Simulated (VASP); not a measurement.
# SrIr2 (Fd-3m) in VASP: further runs, part 2 of 2

VASP 6.6.1.

**3. Single point, r2SCAN (17.29 Å³/atom)**

This run uses another cell than the first one, of 17.29 Å³/atom.

POSCAR

```
SrIr2
1.0
    0.0000000000      3.7292534659      3.7292534659
    3.7292534659      0.0000000000      3.7292534659
    3.7292534659      3.7292534659      0.0000000000
Sr Ir
2 4
Direct
    0.0000000000      0.0000000000      0.0000000000
    0.2500000000      0.2500000000      0.2500000000
    0.6250000000      0.6250000000      0.6250000000
    0.1250000000      0.6250000000      0.6250000000
    0.6250000000      0.6250000000      0.1250000000
    0.6250000000      0.1250000000      0.6250000000
```

INCAR.step1

```
SYSTEM = SrIr2
ALGO = Normal ; EDIFF = 1E-4
ENCUT = 520 ; GGA = PE
ISMEAR = 0 ; LASPH = .TRUE.
LCHARG = .FALSE. ; LREAL = .FALSE.
LWAVE = .TRUE. ; NBANDS = 37
NELM = 100 ; PREC = Accurate
SIGMA = 0.1
```

INCAR.step2

```
SYSTEM = SrIr2
ALGO = Normal ; EDIFF = 1E-6
ENCUT = 520 ; ISIF = 2
ISMEAR = 0 ; ISTART = 1
LASPH = .TRUE. ; LCHARG = .FALSE.
LMIXTAU = .TRUE. ; LREAL = .FALSE.
LWAVE = .FALSE. ; METAGGA = R2SCAN
NBANDS = 37 ; NELM = 100
PREC = Accurate ; SIGMA = 0.1
```

KPOINTS

```
k-points
0
G
  8 8 8
  0 0 0
```

Potentials or basis: VASP PAW PBE potentials, release 64 (Sr_sv, Ir).

On the command line:

```bash
cat potpaw_PBE.64/Sr_sv/POTCAR potpaw_PBE.64/Ir/POTCAR > POTCAR
cp INCAR.step1 INCAR
mpirun -np 1 vasp_std > vasp.out
cp INCAR.step2 INCAR
mpirun -np 1 vasp_std > vasp.out
```

OUTCAR:

```text
SYSTEM = SrIr2
   EDIFF = 1E-6
   ENCUT = 520
   ISIF = 2
   ISMEAR = 0
   ISTART = 1
   LASPH = .TRUE.
   LREAL = .FALSE.
   METAGGA = R2SCAN
   NELM = 100
   PREC = Accurate

 ion  position               nearest neighbor table
   1  0.000  0.000  0.000-   3 3.09   5 3.09   6 3.09   3 3.09   4 3.09   5 3.09   3 3.09   4 3.09
                             6 3.09   4 3.09   5 3.09   6 3.09   2 3.23   2 3.23   2 3.23   2 3.23
   2  0.250  0.250  0.250-   4 3.09   5 3.09   6 3.09   3 3.09   4 3.09   6 3.09   3 3.09   4 3.09
                             5 3.09   3 3.09   5 3.09   6 3.09   1 3.23   1 3.23   1 3.23   1 3.23
   3  0.625  0.625  0.625-   4 2.64   5 2.64   6 2.64   5 2.64   6 2.64   4 2.64   1 3.09   2 3.09
                             1 3.09   2 3.09   1 3.09   2 3.09
   4  0.125  0.625  0.625-   3 2.64   5 2.64   6 2.64   3 2.64   5 2.64   6 2.64   2 3.09   1 3.09
                             1 3.09   2 3.09   2 3.09   1 3.09
   5  0.625  0.625  0.125-   3 2.64   3 2.64   4 2.64   6 2.64   6 2.64   4 2.64   1 3.09   2 3.09
                             1 3.09   2 3.09   1 3.09   2 3.09
   6  0.625  0.125  0.625-   3 2.64   5 2.64   3 2.64   4 2.64   5 2.64   4 2.64   2 3.09   1 3.09
                             2 3.09   2 3.09   1 3.09   1 3.09

  LATTYP: Found a face centered cubic cell.
 ALAT       =     7.4585069318

  Lattice vectors:

 A1 = (   0.0000000000,   3.7292534659,   3.7292534659)
 A2 = (   3.7292534659,   0.0000000000,   3.7292534659)
 A3 = (   3.7292534659,   3.7292534659,   0.0000000000)

Analysis of symmetry for initial positions (statically):
=====================================================================
 Subroutine PRICEL returns:
 Original cell was already a primitive cell.

 Routine SETGRP: Setting up the symmetry group for a
 face centered cubic supercell.

 Subroutine GETGRP returns: Found 48 space group operations
 (whereof 24 operations were pure point group operations)
 out of a pool of 48 trial point group operations.

The static configuration has the point symmetry T_d .
 The point group associated with its full space group is O_h .

Analysis of symmetry for dynamics (positions and initial velocities):
=====================================================================
 Subroutine PRICEL returns:
 Original cell was already a primitive cell.

 Routine SETGRP: Setting up the symmetry group for a
 face centered cubic supercell.

 Subroutine GETGRP returns: Found 48 space group operations
 (whereof 24 operations were pure point group operations)
 out of a pool of 48 trial point group operations.

The dynamic configuration has the point symmetry T_d .
 The point group associated with its full space group is O_h .

 Subroutine INISYM returns: Found 48 space group operations
 (whereof 24 operations are pure point group operations),
 and found     1 'primitive' translations

----------------------------------------------------------------------------------------

                                     Primitive cell

  volume of cell :     103.7279

  direct lattice vectors                    reciprocal lattice vectors
     0.000000000  3.729253466  3.729253466    -0.134075092  0.134075092  0.134075092
     3.729253466  0.000000000  3.729253466     0.134075092 -0.134075092  0.134075092
     3.729253466  3.729253466  0.000000000     0.134075092  0.134075092 -0.134075092

  length of vectors
[... 42 lines left out ...]

 Found     29 irreducible k-points:

 Following reciprocal coordinates:
            Coordinates               Weight
  0.000000  0.000000  0.000000      1.000000
  0.125000  0.000000  0.000000      8.000000
  0.250000  0.000000  0.000000      8.000000
  0.375000  0.000000  0.000000      8.000000
  0.500000  0.000000  0.000000      4.000000
  0.125000  0.125000  0.000000      6.000000
[... 16 lines left out ...]
  0.500000  0.250000  0.125000     48.000000
 -0.375000  0.250000  0.125000     24.000000
 [... further k-points ...]
   k-points           NKPTS =     29   k-points in BZ     NKDIM =     29   number of bands    NBANDS=     37
   number of dos      NEDOS =    301   number of ions     NIONS =      6
   total plane-waves  NPLWV =  64000
   dimension x,y,z NGX =    40 NGY =   40 NGZ =   40
   dimension x,y,z NGXF=    80 NGYF=   80 NGZF=   80
   ions per type =               2   4
   NGX,Y,Z   is equivalent  to a cutoff of  12.61, 12.61, 12.61 a.u.
   NGXF,Y,Z  is equivalent  to a cutoff of  25.22, 25.22, 25.22 a.u.
 SYSTEM =  SrIr2
   PREC   = accura    normal or accurate (medium, high low for compatibility)
   ISTART =      1    job   : 0-new  1-cont  2-samecut
   ICHARG =      0    charge: 1-file 2-atom 10-const
   ISPIN  =      1    spin polarized calculation?
   LNONCOLLINEAR =      F non collinear calculations
   LSORBIT =      F    spin-orbit coupling
   LASPH  =      T    aspherical Exc in radial PAW
   ENCUT  =  520.0 eV  38.22 Ry    6.18 a.u.   9.81  9.81  9.81*2*pi/ulx,y,z
   NELM   =    100;   NELMIN=  2; NELMDL=  0     # of ELM steps
   EDIFF  = 0.1E-05   stopping-criterion for ELM
   LREAL  =      F    real-space projection
   EDIFFG = 0.1E-04   stopping-criterion for IOM
   NSW    =      0    number of steps for IOM
   IBRION =     -1    ionic relax: 0-MD 1-quasi-New 2-CG
   NFREE  =      0    steps in history (QN), initial steepest desc. (CG)
   ISIF   =      2    stress and relaxation
   ISYM   =      2    0-nonsym 1-usesym 2-fastsym
   POTIM  = 0.5000    time-step for ionic-motion
   TEBEG  =    0.0;   TEEND  =   0.0 temperature during run
   PSTRESS=    0.0 pullay stress
   NELECT =      56.0000    total number of electrons
   NUPDOWN=      -1.0000    fix difference up-down
   EMIN   =  10.00;   EMAX   =-10.00  energy-range for DOS
   EFERMI =   0.00;   METHOD = LEGACY
   ISMEAR =     0;   SIGMA  =   0.10  broadening in eV -4-tet -1-fermi 0-gaus
   EFERMI_NEDOS =   21; number of points for ismear=-14 and -15
   IALGO  =     38    algorithm
   IMIX   =      4    mixing-type and parameters
     AMIX     =   0.40;   BMIX     =  1.00
     AMIX_MAG =   1.60;   BMIX_MAG =  1.00
  volume/ion in A,a.u.               =      17.29       116.67
  Fermi-wavevector in a.u.,A,eV,Ry     =   1.333027  2.519056 24.177021  1.776961
  Thomas-Fermi vector in A             =   2.461917
   LORBIT       =      0    0 simple, 1 ext, 2 COOP (PROOUT), +10 PAW based schemes
   METAGGA = R2SCAN    functional components
   LHFCALC =     F    Hartree Fock is set to
   AEXX    =    0.0000 exact exchange contribution
   IVDW    =     0    specifies the selected vdW correction
   LEPSILON=     F    determine dielectric tensor
   LRPA    =     F    only Hartree local field effects (RPA)
 non-spin polarized calculation
 Gauss-broadening in eV      SIGMA  =   0.10
  energy-cutoff  :      520.00
  volume of cell :      103.73
 maximum number of plane-waves:      2826
   NGX = 19   NGY = 19   NGZ = 19

 number of electron      55.9999997 magnetization

 Free energy of the ion-electron system (eV)
  ---------------------------------------------------
  ext. energy  EPLUGINS =         0.00000000
  ---------------------------------------------------
  free energy    TOTEN  =      -241.09429142 eV

  energy without entropy =     -241.06618201  energy(sigma->0) =     -241.08023671

 E-fermi :   7.0066     XC(G=0): -13.3110

 val. band max:        6.9854495146   @ k =  -0.3750   0.3750   0.0000
 cond. band min:       7.0222579698   @ k =   0.5000   0.0000   0.0000
 fundamental gap:      0.0368084551
 Fermi energy:         7.0066170269

 k-point     1 :       0.0000    0.0000    0.0000
  band No.  band energies     occupation
      1     -28.4664      2.00000
      2     -28.1664      2.00000
      3     -10.3587      2.00000
      4     -10.3587      2.00000
      5     -10.3587      2.00000
      6      -9.6702      2.00000
[... 949 lines left out ...]
     36      11.6649      0.00000
     37      12.5439      0.00000

 [... further k-points ...]
[... 5 lines left out ...]
  --------------------------------------------------------------------------------------
  -------------------------------------------------------------------------------------
  Total       13.2541923     13.2541923     13.2541923      0.0000000      0.0000000      0.0000000
  in kB      204.7237125    204.7237125    204.7237125      0.0000000      0.0000000      0.0000000
  external PRESSURE =     204.7237125 kB  Pullay stress =       0.0000000 kB

 VOLUME and BASIS-vectors are now :
 -----------------------------------------------------------------------------
  energy-cutoff  :      520.00
  volume of cell :      103.73
      direct lattice vectors                 reciprocal lattice vectors
     0.000000000  3.729253466  3.729253466    -0.134075092  0.134075092  0.134075092
     3.729253466  0.000000000  3.729253466     0.134075092 -0.134075092  0.134075092
     3.729253466  3.729253466  0.000000000     0.134075092  0.134075092 -0.134075092

 POSITION                                       TOTAL-FORCE (eV/Angst)
 -----------------------------------------------------------------------------------
      0.00000      0.00000      0.00000        -0.000000     -0.000000     -0.000000
      1.86463      1.86463      1.86463         0.000000      0.000000      0.000000
      4.66157      4.66157      4.66157        -0.000000     -0.000000      0.000000
      4.66157      2.79694      2.79694        -0.000000     -0.000000      0.000000
      2.79694      2.79694      4.66157        -0.000000     -0.000000      0.000000
      2.79694      4.66157      2.79694        -0.000000     -0.000000      0.000000
 -----------------------------------------------------------------------------------
    total drift:                                0.000000      0.000000      0.000000

  FREE ENERGIE OF THE ION-ELECTRON SYSTEM (eV)
  ---------------------------------------------------
  free  energy   TOTEN  =      -241.0942914220 eV

  energy  without entropy=     -241.0661820056  energy(sigma->0) =     -241.08023671
```

Wall time 3.9 min (1 thread of Intel Xeon 6975P-C (Granite Rapids), shared host); peak memory 0.31 GiB.

What came out:

```
Free energy            : -241.0943 eV
Pressure               : 20.5 GPa
Band gap on the k mesh : zero (bands 28 and 29 overlap by 1.06 eV)
```

Caveat: the cell stands under pressure; the PAW data sets were made with another functional, which shifts forces and pressure a little; spin-orbit coupling is left out, which moves the levels of the heavy elements.

The gap in the log of VASP goes by the Fermi energy; the results here count the filled bands.